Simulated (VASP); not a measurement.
## Te2Mo with PBE: from relaxation to properties

How well does PBE reproduce what experiment finds for Te2Mo? The cell is relaxed first, and properties follow on it. The steps: full relaxation (PBE), second relaxation, single point with fields (PBE), band structure (PBE), total and projected DOS (PBE), vibrations at Γ (PBE), dielectric tensor and Born charges (PBE), optical spectrum (PBE) and band structure (PBE + SOC). Left out of this account: 1 further run (relaxation: it shows nothing beyond the runs told). The start is a cell from a database of measured crystal structures.

Main program and level: VASP 6.6.1; PBE; plane waves and PAW (Te, Mo_sv), in the first sound run; inputs show where later runs differ.

The experiments to compare with:

“MBE growth of 2H-MoTe2 and 1T'-MoTe2 on 3D substrates” (2017, arxiv:1705.00651) quotes from earlier work for MoTe2, 2H (bulk crystal, literature): lattice constant a 3.52085 Å [literature value quoted for comparison]; lattice constant c 13.9664 Å [literature value quoted for comparison].

For MoTe2, 2H (alpha) (exfoliated flakes 32 nm to 20 um thick, from chemical vapour transport crystal, 300 K), “Surface transport and band gap structure of exfoliated 2H-MoTe2 crystals” (2014, arxiv:1407.1219) gives, by optical transmission spectroscopy: band gap (indirect optical gap from extrapolated square root of absorption …) 0.88 ± 0.05 eV [Extrapolated absorption onset; value is gap plus or minus an unresolved phonon energy …].

For MoTe2, 2H (commercial single crystal, edge plane, 300 K), “Polarization analysis of first- and second-order Raman scattering from MoTe2 single crystal” (2016, arxiv:1612.06218) gives, by micro-Raman, 632.8 nm, backscattering: Raman mode (E1g at Gamma) 119.6 cm⁻¹ [seen only in the edge-plane configuration, unlike the basal-plane values of the other …]; Raman mode (A1g at Gamma) 173.3 cm⁻¹.

Report form: the programs' logs are mostly left out.

## 1. The structure

Before any relaxation, the start is as follows. The structure is hexagonal, space group P6_3/mmc (No. 194). The conventional cell has a = 3.518 Å, b = 3.518 Å, c = 13.974 Å, α = 90.00°, β = 90.00°, γ = 120.00°. Nearest to Te lie 3 Mo at 2.72 Å. Nearest to Mo lie 6 Te at 2.72 Å. Farther neighbours and most contacts between anions are not listed.

As a file:

```xyz
6
Lattice="3.5182 0.0000 0.0000 -1.7591 3.0469 0.0000 0.0000 0.0000 13.9736" Properties=species:S:1:pos:R:3 pbc="T T T"
Te    0.0000    2.0312    8.6776
Te    1.7591    1.0156    1.6908
Te    0.0000    2.0312   12.2828
Te    1.7591    1.0156    5.2960
Mo    0.0000    2.0312    3.4934
Mo    1.7591    1.0156   10.4802
```

## 2. Full relaxation (PBE)

The start need not lie at this functional's minimum. ISIF = 3 frees volume, shape and positions, and EDIFFG sets the threshold on forces and stress at which the search stops. PBE, the usual starting point, adds the gradient of the density.

Contents of INCAR:

```
SYSTEM = Te2Mo
PREC = Accurate
ENCUT = 400
EDIFF = 1E-06
NELM = 100
ISMEAR = 0
SIGMA = 0.05
LREAL = .FALSE.
ALGO = Normal
GGA = PE
NBANDS = 32
LASPH = .TRUE.
LORBIT = 11
LWAVE = .FALSE.
LCHARG = .FALSE.
KPAR = 4
IBRION = 2
NSW = 60
ISIF = 3
EDIFFG = -0.01
```

Contents of POSCAR:

```
Te2Mo
1.0
    3.5182000000      0.0000000000      0.0000000000
   -1.7591000000      3.0468505756      0.0000000000
    0.0000000000      0.0000000000     13.9736000000
Te Mo
4 2
Direct
    0.3333333333      0.6666666667      0.6210000000
    0.6666666667      0.3333333333      0.1210000000
    0.3333333333      0.6666666667      0.8790000000
    0.6666666667      0.3333333333      0.3790000000
    0.3333333333      0.6666666667      0.2500000000
    0.6666666667      0.3333333333      0.7500000000
```

Contents of KPOINTS:

```
Automatic mesh
0
Gamma
6 6 2
0 0 0
```

The projector-augmented-wave data sets are Te and Mo_sv (PBE family, release 64).

On the command line:

```bash
> mpirun -np 4 vasp_std
```

The job ended after 2.1 min (4 MPI ranks of Intel Xeon Platinum 8488C (Sapphire Rapids), shared host; peak memory 0.98 GiB).

The gap is read on the k-mesh alone, so it is an upper bound where the band edges lie off the mesh. The bonds form layers, held to each other by dispersion, which PBE lacks, so the spacing between them is unreliable. The run keeps the 24 symmetry operations of its start, so it cannot find a distortion of lower symmetry.

The steps of the relaxation:

```tsv
step	energy less that of the first step (eV)	largest force (eV/Å)	pressure (GPa)	volume (Å³)
1	0.0000	0.1948	2.74	149.79
2	0.0472	0.7457	-3.51	159.23
3	-0.0311	0.1914	0.11	153.34
4	-0.0311	0.1842	0.16	153.26
5	-0.0366	0.1344	0.10	154.05
6	-0.0406	0.0505	0.02	155.34
7	-0.0455	0.0575	-0.03	155.95
8	-0.0553	0.0780	-0.15	157.74
9	-0.0582	0.1161	-0.26	161.28
10	-0.0593	0.0979	-0.24	160.04
11	-0.0593	0.0802	0.62	160.00
12	-0.0606	0.0095	0.18	160.02
13	-0.0612	0.0014	0.05	160.68
```

```tsv
conventional cell, symmetrised	before	after	change
a (Å)	3.518	3.551	+0.9 %
b (Å)	3.518	3.551	+0.9 %
c (Å)	13.974	14.715	+5.3 %
volume (Å³/atom)	24.96	26.78	+7.3 %
```

The atoms that moved most (Å, as changes of fractional coordinates times the final cell):

```tsv
atom	dx	dy	dz	length
Te2	0.000	0.000	0.088	0.088
Te4	0.000	0.000	-0.088	0.088
Te1	0.000	0.000	0.088	0.088
Te3	0.000	0.000	-0.088	0.088
```

The relaxed structure:

```xyz
6
Lattice="3.5509 0.0000 0.0000 -1.7754 3.0751 0.0000 0.0000 0.0000 14.7153" Properties=species:S:1:pos:R:3 pbc="T T T"
Te    0.0000    2.0501    9.2260
Te    1.7754    1.0250    1.8684
Te    0.0000    2.0501   12.8469
Te    1.7754    1.0250    5.4892
Mo    0.0000    2.0501    3.6788
Mo    1.7754    1.0250   11.0364
```

A gap read on the k-mesh alone can miss the band edges.

Numbers from this step:

| Property | Result |
| --- | --- |
| electrons | 52 |
| bands | 32 |
| irreducible k-points | 14 |
| symmetry operations | 24 |
| free energy (TOTEN) | -36.04 eV |
| Fermi energy | 7.474 eV |
| pressure | 0.05103 GPa |
| metallic | no |
| valence top at k | 0.3333, 0.3333, 0 |
| conduction bottom at k | 0.1667, 0.1667, 0 |
| least direct gap at k | 0.3333, 0.3333, 0 |
| SCF cycles over all ionic steps | 120 |
| gap on the k-mesh | 0.9769 eV |
| least direct gap on the k-mesh | 1.020 eV |

It ends with a largest force of 0.001 eV/Å and a pressure of 0.05 GPa. The volume lies +7.3 % from that of the database's start.

## 3. Second relaxation

The basis stayed that of the start cell while the cell moved. A rerun from the cell reached resets it; the error of the finite cutoff stays.

INCAR is that of step 2.

Contents of POSCAR:

```
Te2Mo
1.0
    3.5508684481      0.0000000000      0.0000000000
   -1.7754342241      3.0751422816      0.0000000000
    0.0000000000      0.0000000000     14.7152627661
Te Mo
4 2
Direct
    0.3333333333      0.6666666667      0.6269703581
    0.6666666667      0.3333333333      0.1269703581
    0.3333333333      0.6666666667      0.8730296419
    0.6666666667      0.3333333333      0.3730296419
    0.3333333333      0.6666666667      0.2500000000
    0.6666666667      0.3333333333      0.7500000000
```

KPOINTS is that of step 2.

On the command line:

```bash
> mpirun -np 4 vasp_std
```

The job ended after 1.9 min (4 MPI ranks; peak memory 0.96 GiB; 6.6 min of CPU time).

Relaxation path:

```tsv
step	energy less that of the first step (eV)	largest force (eV/Å)	pressure (GPa)	volume (Å³)
1	0.0000	0.0002	0.10	160.68
2	0.0000	0.0363	-0.10	161.06
3	-0.0001	0.0190	0.00	160.88
4	-0.0001	0.0182	-0.01	160.97
5	-0.0003	0.0159	-0.04	161.25
6	-0.0004	0.0105	-0.10	161.81
7	-0.0004	0.0078	-0.10	161.83
8	-0.0005	0.0004	-0.08	161.86
9	-0.0006	0.0132	0.02	161.93
10	-0.0005	0.0417	0.18	162.07
11	-0.0006	0.0209	0.05	161.96
12	-0.0007	0.0162	0.04	162.05
13	-0.0008	0.0033	0.03	162.25
```

```tsv
conventional cell, symmetrised	before	after	change
a (Å)	3.551	3.552	+0.0 %
b (Å)	3.551	3.552	+0.0 %
c (Å)	14.715	14.848	+0.9 %
volume (Å³/atom)	26.78	27.04	+1.0 %
```

The atoms that moved most (Å, as changes of fractional coordinates times the final cell):

```tsv
atom	dx	dy	dz	length
Te1	0.000	0.000	0.017	0.017
Te2	0.000	0.000	0.017	0.017
Te3	0.000	0.000	-0.017	0.017
Te4	0.000	0.000	-0.017	0.017
```

The relaxed structure:

```
Te Mo
1.0
     3.55215    0.00000    0.00000
    -1.77607    3.07625    0.00000
     0.00000    0.00000   14.84811
Te Mo
4 2
Direct
  0.33333 0.66667 0.62809
  0.66667 0.33333 0.12809
  0.33333 0.66667 0.87191
  0.66667 0.33333 0.37191
  0.33333 0.66667 0.25000
  0.66667 0.33333 0.75000
```

This step gave:

```yaml
free_energy_toten: -36.06 eV
fermi_energy: 7.375 eV
pressure: 0.02752 GPa
scf_cycles_over_all_ionic_steps: 91
gap_on_the_k_mesh: 0.9930 eV
least_direct_gap_on_the_k_mesh: 1.023 eV
```

It ends with a largest force of 0.003 eV/Å and a pressure of 0.03 GPa.

## 4. Single point with fields (PBE)

A single point on the relaxed cell gives a clean self-consistent state, with density, ELF and potential written out.

Edit INCAR of step 3 so:

```diff
@@ -14,7 +14,5 @@
 LWAVE = .FALSE.
-LCHARG = .FALSE.
-KPAR = 4
-IBRION = 2
-NSW = 60
-ISIF = 3
-EDIFFG = -0.01
+LCHARG = .TRUE.
+ISIF = 2
+LELF = .TRUE.
+LVHAR = .TRUE.
```

Contents of POSCAR:

```
Te2Mo
1.0
    3.5521460536      0.0000000000      0.0000000000
   -1.7760730269      3.0762487204      0.0000000000
    0.0000000000      0.0000000000     14.8481056287
Te Mo
4 2
Direct
    0.3333333333      0.6666666667      0.6280875356
    0.6666666667      0.3333333333      0.1280875356
    0.3333333333      0.6666666667      0.8719124644
    0.6666666667      0.3333333333      0.3719124644
    0.3333333333      0.6666666667      0.2500000000
    0.6666666667      0.3333333333      0.7500000000
```

KPOINTS is that of step 3.

On the command line:

```bash
> mpirun -np 4 vasp_std
```

The job ended after 13 s (4 MPI ranks; peak memory 0.59 GiB; 45 s of CPU time).

Numbers from this step:

| Property | Result |
| --- | --- |
| SCF cycles | 15 |
| free energy (TOTEN) | -36.07 eV |
| Fermi energy | 7.376 eV |
| pressure | 0.008997 GPa |
| gap on the k-mesh | 0.9929 eV |
| least direct gap on the k-mesh | 1.024 eV |

Valence electrons inside each PAW sphere by angular momentum. Sphere charges, by row:

```tsv
atom	s (e)	p (e)	d (e)	tot (e)
Te1	1.385	1.971	0.059	3.415
Te2	1.385	1.971	0.059	3.415
Te3	1.385	1.971	0.059	3.415
Te4	1.385	1.971	0.059	3.415
Mo5	2.25	6.141	3.957	12.35
Mo6	2.25	6.141	3.957	12.35
```

Valence density in the ac plane at fractional y = 0.333, with atoms of Te and Mo within 0.2 Å of it. It is the smooth field of the valence electrons, not physical close to the nuclei.

Values in e/Å³, 24 rows by 14 columns, each cell a mean:
```
 0.0  0.1  0.1  0.1  0.0  0.0  0.0  0.0  0.0  0.0  0.0  0.0  0.0  0.0
 0.2  0.2  0.2  0.2  0.2  0.1  0.1  0.1  0.0  0.0  0.0  0.1  0.1  0.1
 0.3  0.4  0.4  0.4  0.3  0.3  0.2  0.1  0.1  0.1  0.1  0.1  0.2  0.2
 0.3  0.4  0.4  0.4  0.3  0.3  0.3  0.2  0.2  0.2  0.2  0.2  0.3  0.3
 0.3  0.3  0.3  0.3  0.3  0.3  0.4  0.9  1.5  1.8  1.7  1.1  0.6  0.4
 0.3  0.2  0.2  0.2  0.2  0.4  1.2  3.6  5.8  6.7  6.4  4.5  2.2  0.7
 0.3  0.2  0.2  0.2  0.2  0.4  0.9  2.7  4.6  5.5  5.1  3.5  1.6  0.6
 0.3  0.3  0.3  0.3  0.3  0.3  0.3  0.5  0.7  0.8  0.7  0.5  0.4  0.3
 0.3  0.4  0.4  0.4  0.4  0.3  0.2  0.2  0.2  0.2  0.2  0.2  0.2  0.3
 0.3  0.3  0.3  0.3  0.3  0.2  0.2  0.1  0.1  0.1  0.1  0.1  0.1  0.2
 0.1  0.1  0.1  0.1  0.1  0.1  0.1  0.0  0.0  0.0  0.0  0.0  0.1  0.1
 0.0  0.0  0.0  0.0  0.0  0.0  0.0  0.0  0.0  0.0  0.0  0.0  0.0  0.0
 0.0  0.0  0.0  0.0  0.0  0.1  0.1  0.1  0.2  0.2  0.2  0.1  0.1  0.1
 0.1  0.1  0.1  0.1  0.1  0.2  0.3  0.4  0.5  0.5  0.5  0.5  0.4  0.2
 0.3  0.2  0.1  0.1  0.2  0.4  0.5  0.4  0.1 -0.1  0.0  0.3  0.5  0.4
 0.3  0.2  0.2  0.2  0.3  0.4  0.5  0.4  0.2  0.0  0.1  0.3  0.5  0.5
 0.3  0.2  0.2  0.2  0.3  0.3  0.4  0.4  0.4  0.4  0.4  0.4  0.4  0.3
 0.3  0.4  0.4  0.4  0.3  0.3  0.2  0.2  0.2  0.2  0.2  0.2  0.2  0.2
 0.3  0.3  0.4  0.3  0.3  0.3  0.3  0.3  0.3  0.3  0.3  0.3  0.3  0.3
 0.3  0.2  0.2  0.2  0.3  0.3  0.4  0.5  0.5  0.4  0.4  0.5  0.5  0.4
 0.3  0.2  0.2  0.2  0.3  0.4  0.5  0.4  0.0 -0.2 -0.1  0.2  0.5  0.5
 0.2  0.1  0.1  0.1  0.2  0.3  0.5  0.5  0.3  0.2  0.2  0.4  0.5  0.4
 0.1  0.1  0.0  0.0  0.1  0.1  0.2  0.3  0.4  0.4  0.4  0.4  0.3  0.2
 0.0  0.0  0.0  0.0  0.0  0.0  0.1  0.1  0.1  0.1  0.1  0.1  0.1  0.0
```
Columns run along a (3.6 Å), rows up along c (14.8 Å). Atoms in or near the plane, at fractional coordinates: Te at (0.67, 0.13), Te at (0.67, 0.37), Mo at (0.67, 0.75).

Electrostatic potential energy in the ac plane at fractional y = 0.333, with atoms of Te and Mo within 0.2 Å of it. With pseudopotentials it is smooth inside the atoms' cores, unlike the true potential.

Values in eV, 24 rows by 14 columns, each cell a mean:
```
  3   3   3   3   3   4   4   4   4   4   4   4   4   4
  0  -1  -1  -1   0   1   2   3   3   4   4   3   3   2
 -4  -7 -10  -9  -5  -3   0   2   3   3   3   2   1  -1
 -4  -6  -8  -8  -5  -3  -1   0   0   0   0   0   0  -2
 -1  -1  -1  -1  -1  -3  -8 -19 -28 -32 -30 -22 -12  -4
 -2   0   2   1  -1 -10 -29 -50 -61 -66 -64 -55 -39 -19
 -2   0   1   1  -1  -7 -23 -44 -55 -60 -58 -49 -33 -14
 -2  -2  -2  -2  -2  -2  -3  -8 -14 -17 -16 -11  -5  -2
 -5  -8 -11 -10  -6  -3  -1   1   1   2   2   1   0  -2
 -3  -5  -7  -6  -4  -2   1   2   3   3   3   3   1   0
  2   1   1   1   1   2   3   3   4   4   4   3   3   3
  4   4   4   4   4   4   4   4   4   4   4   4   4   4
  3   4   4   4   4   3   3   2   1   1   1   2   2   3
  1   2   3   3   2  -1  -5 -18 -30 -36 -33 -23 -10  -3
 -3   0   2   1  -2  -9 -34 -69 -82 -84 -83 -76 -51 -20
 -3   0   1   1  -2  -8 -30 -64 -79 -83 -81 -72 -46 -17
 -2  -1  -2  -1  -1  -2  -4 -11 -20 -25 -23 -15  -7  -3
 -4  -8 -11 -10  -5  -2  -1   0   1   1   1   1   0  -1
 -3  -6  -8  -7  -4  -2  -1  -1  -1  -2  -2  -1  -1  -1
 -2   0   0   0  -1  -3  -9 -27 -41 -48 -45 -32 -17  -6
 -3   0   2   1  -2 -10 -37 -73 -84 -85 -85 -79 -55 -21
 -2   1   2   2  -1  -6 -24 -56 -73 -78 -76 -64 -39 -14
  2   3   3   3   2   1  -1  -6 -12 -16 -14  -9  -3   0
  4   4   4   4   4   4   3   3   3   3   3   3   3   4
```
Columns run along a (3.6 Å; values clipped at the 3rd and 97th percentile), rows up along c (14.8 Å). Atoms in or near the plane, at fractional coordinates: Te at (0.67, 0.13), Te at (0.67, 0.37), Mo at (0.67, 0.75).

ELF in the ac plane at fractional y = 0.333, with atoms of Te and Mo within 0.2 Å of it. It is the smooth field of the valence electrons, not physical close to the nuclei.

Ten even steps from '0' (0.03) to '9' (0.93), each cell a mean:
```
23332100000000
68887531000024
78888753111246
77777653222346
45655323454433
12332247655763
23432236766752
56666532333234
78887753222346
78888642101135
57776420000013
01111000000000
10001257888764
52014799999998
74226898877898
74236888656788
32113567766776
11221122222222
21111234444433
53124677777787
74236888656788
73125899888999
41003689999998
00000124565431
```
Columns run along a (3.6 Å), rows up along c (14.8 Å). Atoms in or near the plane, at fractional coordinates: Te at (0.67, 0.13), Te at (0.67, 0.37), Mo at (0.67, 0.75).

In this run the pressure is 0.01 GPa, small enough to go on.

## 5. Band structure (PBE)

The mesh alone shows little of the dispersion and can miss band extrema, so KPOINTS_OPT adds a path through the symmetry points after the self-consistent cycle.

Contents of INCAR:

```
SYSTEM = Te2Mo
PREC = Accurate
ENCUT = 400
EDIFF = 1E-06
NELM = 100
ISMEAR = 0
SIGMA = 0.05
LREAL = .FALSE.
ALGO = Normal
GGA = PE
NBANDS = 42
LASPH = .TRUE.
LORBIT = 11
LWAVE = .FALSE.
LCHARG = .FALSE.
KPAR = 4
```

POSCAR is that of step 4.

KPOINTS is that of step 4.

Contents of KPOINTS_OPT:

```
Line mode
16
Line-mode
Reciprocal
  0.00000000   0.00000000   0.00000000 GAMMA
  0.50000000   0.00000000   0.00000000 M

  0.50000000   0.00000000   0.00000000 M
  0.33333333   0.33333333   0.00000000 K

  0.33333333   0.33333333   0.00000000 K
  0.00000000   0.00000000   0.00000000 GAMMA

  0.00000000   0.00000000   0.00000000 GAMMA
  0.00000000   0.00000000   0.50000000 A

  0.00000000   0.00000000   0.50000000 A
  0.50000000   0.00000000   0.50000000 L

  0.50000000   0.00000000   0.50000000 L
  0.33333333   0.33333333   0.50000000 H

  0.33333333   0.33333333   0.50000000 H
  0.00000000   0.00000000   0.50000000 A

  0.50000000   0.00000000   0.50000000 L
  0.50000000   0.00000000   0.00000000 M

  0.33333333   0.33333333   0.00000000 K
  0.33333333   0.33333333   0.50000000 H
```

On the command line:

```bash
> mpirun -np 4 vasp_std
```

Wall time 85 s (4 MPI ranks); peak memory 1.2 GiB; 5 min of CPU time.

Spin-orbit coupling is off here; with elements this heavy it splits and shifts levels by tenths of an eV or more.

Numbers from this step:

| Property | Result |
| --- | --- |
| SCF cycles | 16 |
| bands | 42 |
| Fermi energy | 7.437 eV |
| pressure | 0.02899 GPa |
| least gap on mesh and path | 0.9035 eV |
| least direct gap on mesh and path | 1.023 eV |
| conduction bottom at k | 0.2, 0.2, 0 |

Electronic bands along the path, in eV, zero at the valence-band top; v1 is the highest filled band, c1 the lowest empty one:

```tsv
point	v4	v3	v2	v1	c1	c2	c3	c4
Γ	-0.92	-0.83	-0.72	-0.07	2.96	2.96	3.02	3.02
0.47 of the way	-1.13	-0.87	-0.74	-0.69	1.32	1.79	1.95	2.10
M	-0.82	-0.81	-0.44	-0.31	1.33	1.36	1.56	1.77
0.53 of the way	-1.75	-1.59	-0.32	-0.18	1.25	1.33	1.90	1.99
K	-1.75	-1.75	-0.13	0.00	1.02	1.02	1.49	2.10
0.47 of the way	-1.04	-0.82	-0.64	-0.55	0.94	1.48	1.64	1.70
Γ	-0.92	-0.83	-0.72	-0.07	2.96	2.96	3.02	3.02
0.53 of the way	-0.92	-0.92	-0.40	-0.11	2.96	2.96	3.00	3.00
A	-0.93	-0.93	-0.21	-0.21	2.98	2.98	2.98	2.98
0.53 of the way	-1.01	-1.01	-0.83	-0.83	1.43	1.43	1.98	1.98
L	-0.81	-0.81	-0.37	-0.37	1.34	1.34	1.68	1.68
0.47 of the way	-1.69	-1.69	-0.27	-0.27	1.33	1.33	1.86	1.86
H	-1.81	-1.81	-0.07	-0.07	1.03	1.03	1.77	1.77
0.53 of the way	-0.89	-0.89	-0.62	-0.62	1.29	1.29	1.81	1.81
A	-0.93	-0.93	-0.21	-0.21	2.98	2.98	2.98	2.98
jump to L	-0.81	-0.81	-0.37	-0.37	1.34	1.34	1.68	1.68
0.53 of the way	-0.81	-0.80	-0.42	-0.33	1.33	1.35	1.59	1.75
M	-0.82	-0.81	-0.44	-0.31	1.33	1.36	1.56	1.77
jump to K	-1.75	-1.75	-0.13	0.00	1.02	1.02	1.49	2.10
0.47 of the way	-1.78	-1.78	-0.11	-0.02	1.02	1.02	1.56	2.01
H	-1.81	-1.81	-0.07	-0.07	1.03	1.03	1.77	1.77
```

Of the projections kept (Te, Mo), the largest for each band there; the rest of the weight can lie on other orbitals:

```tsv
point	v4	v3	v2	v1	c1	c2	c3	c4
Γ	Mo 0.78	Mo 0.90	Te 0.94	Mo 0.81	Te 0.72	Te 0.72	Te 0.74	Te 0.74
M	Mo 0.69	Mo 0.78	Te 0.79	Te 0.76	Mo 0.95	Mo 0.93	Mo 0.94	Mo 0.93
K	Te 0.54	Te 0.54	Mo 0.89	Mo 0.87	Mo 0.94	Mo 0.94	Mo 0.79	Mo 0.77
Γ	Mo 0.78	Mo 0.90	Te 0.94	Mo 0.81	Te 0.72	Te 0.72	Te 0.74	Te 0.74
A	Mo 0.77	Mo 0.77	Mo 0.74	Mo 0.74	Te 0.73	Te 0.73	Te 0.73	Te 0.73
L	Mo 0.74	Mo 0.74	Te 0.78	Te 0.78	Mo 0.94	Mo 0.94	Mo 0.93	Mo 0.93
```

The path lowers the gap by 0.09 eV against the mesh alone, so a band edge lies off the mesh.

(Continued in part 2 of 2.)

[Lines on the potential files, build, host, timing and source positions are cut from VASP's logs without a mark.]

[Logs are printed without paths, hosts, clocks, repeated set-up lines and the standing remarks that a program may print on its own settings, such as how far it seeks lower states.]

[Hosts, paths, dates, database ids (printed as entryN), source tags and the programs' standing remarks are cut or masked in the printed files.]

[A measured line is paired with the nearest computed mode of its activity, which favours agreement.]

[In band tables of VASP the shares of atoms and orbitals are scaled to a sum of 1 inside the atoms' spheres.]
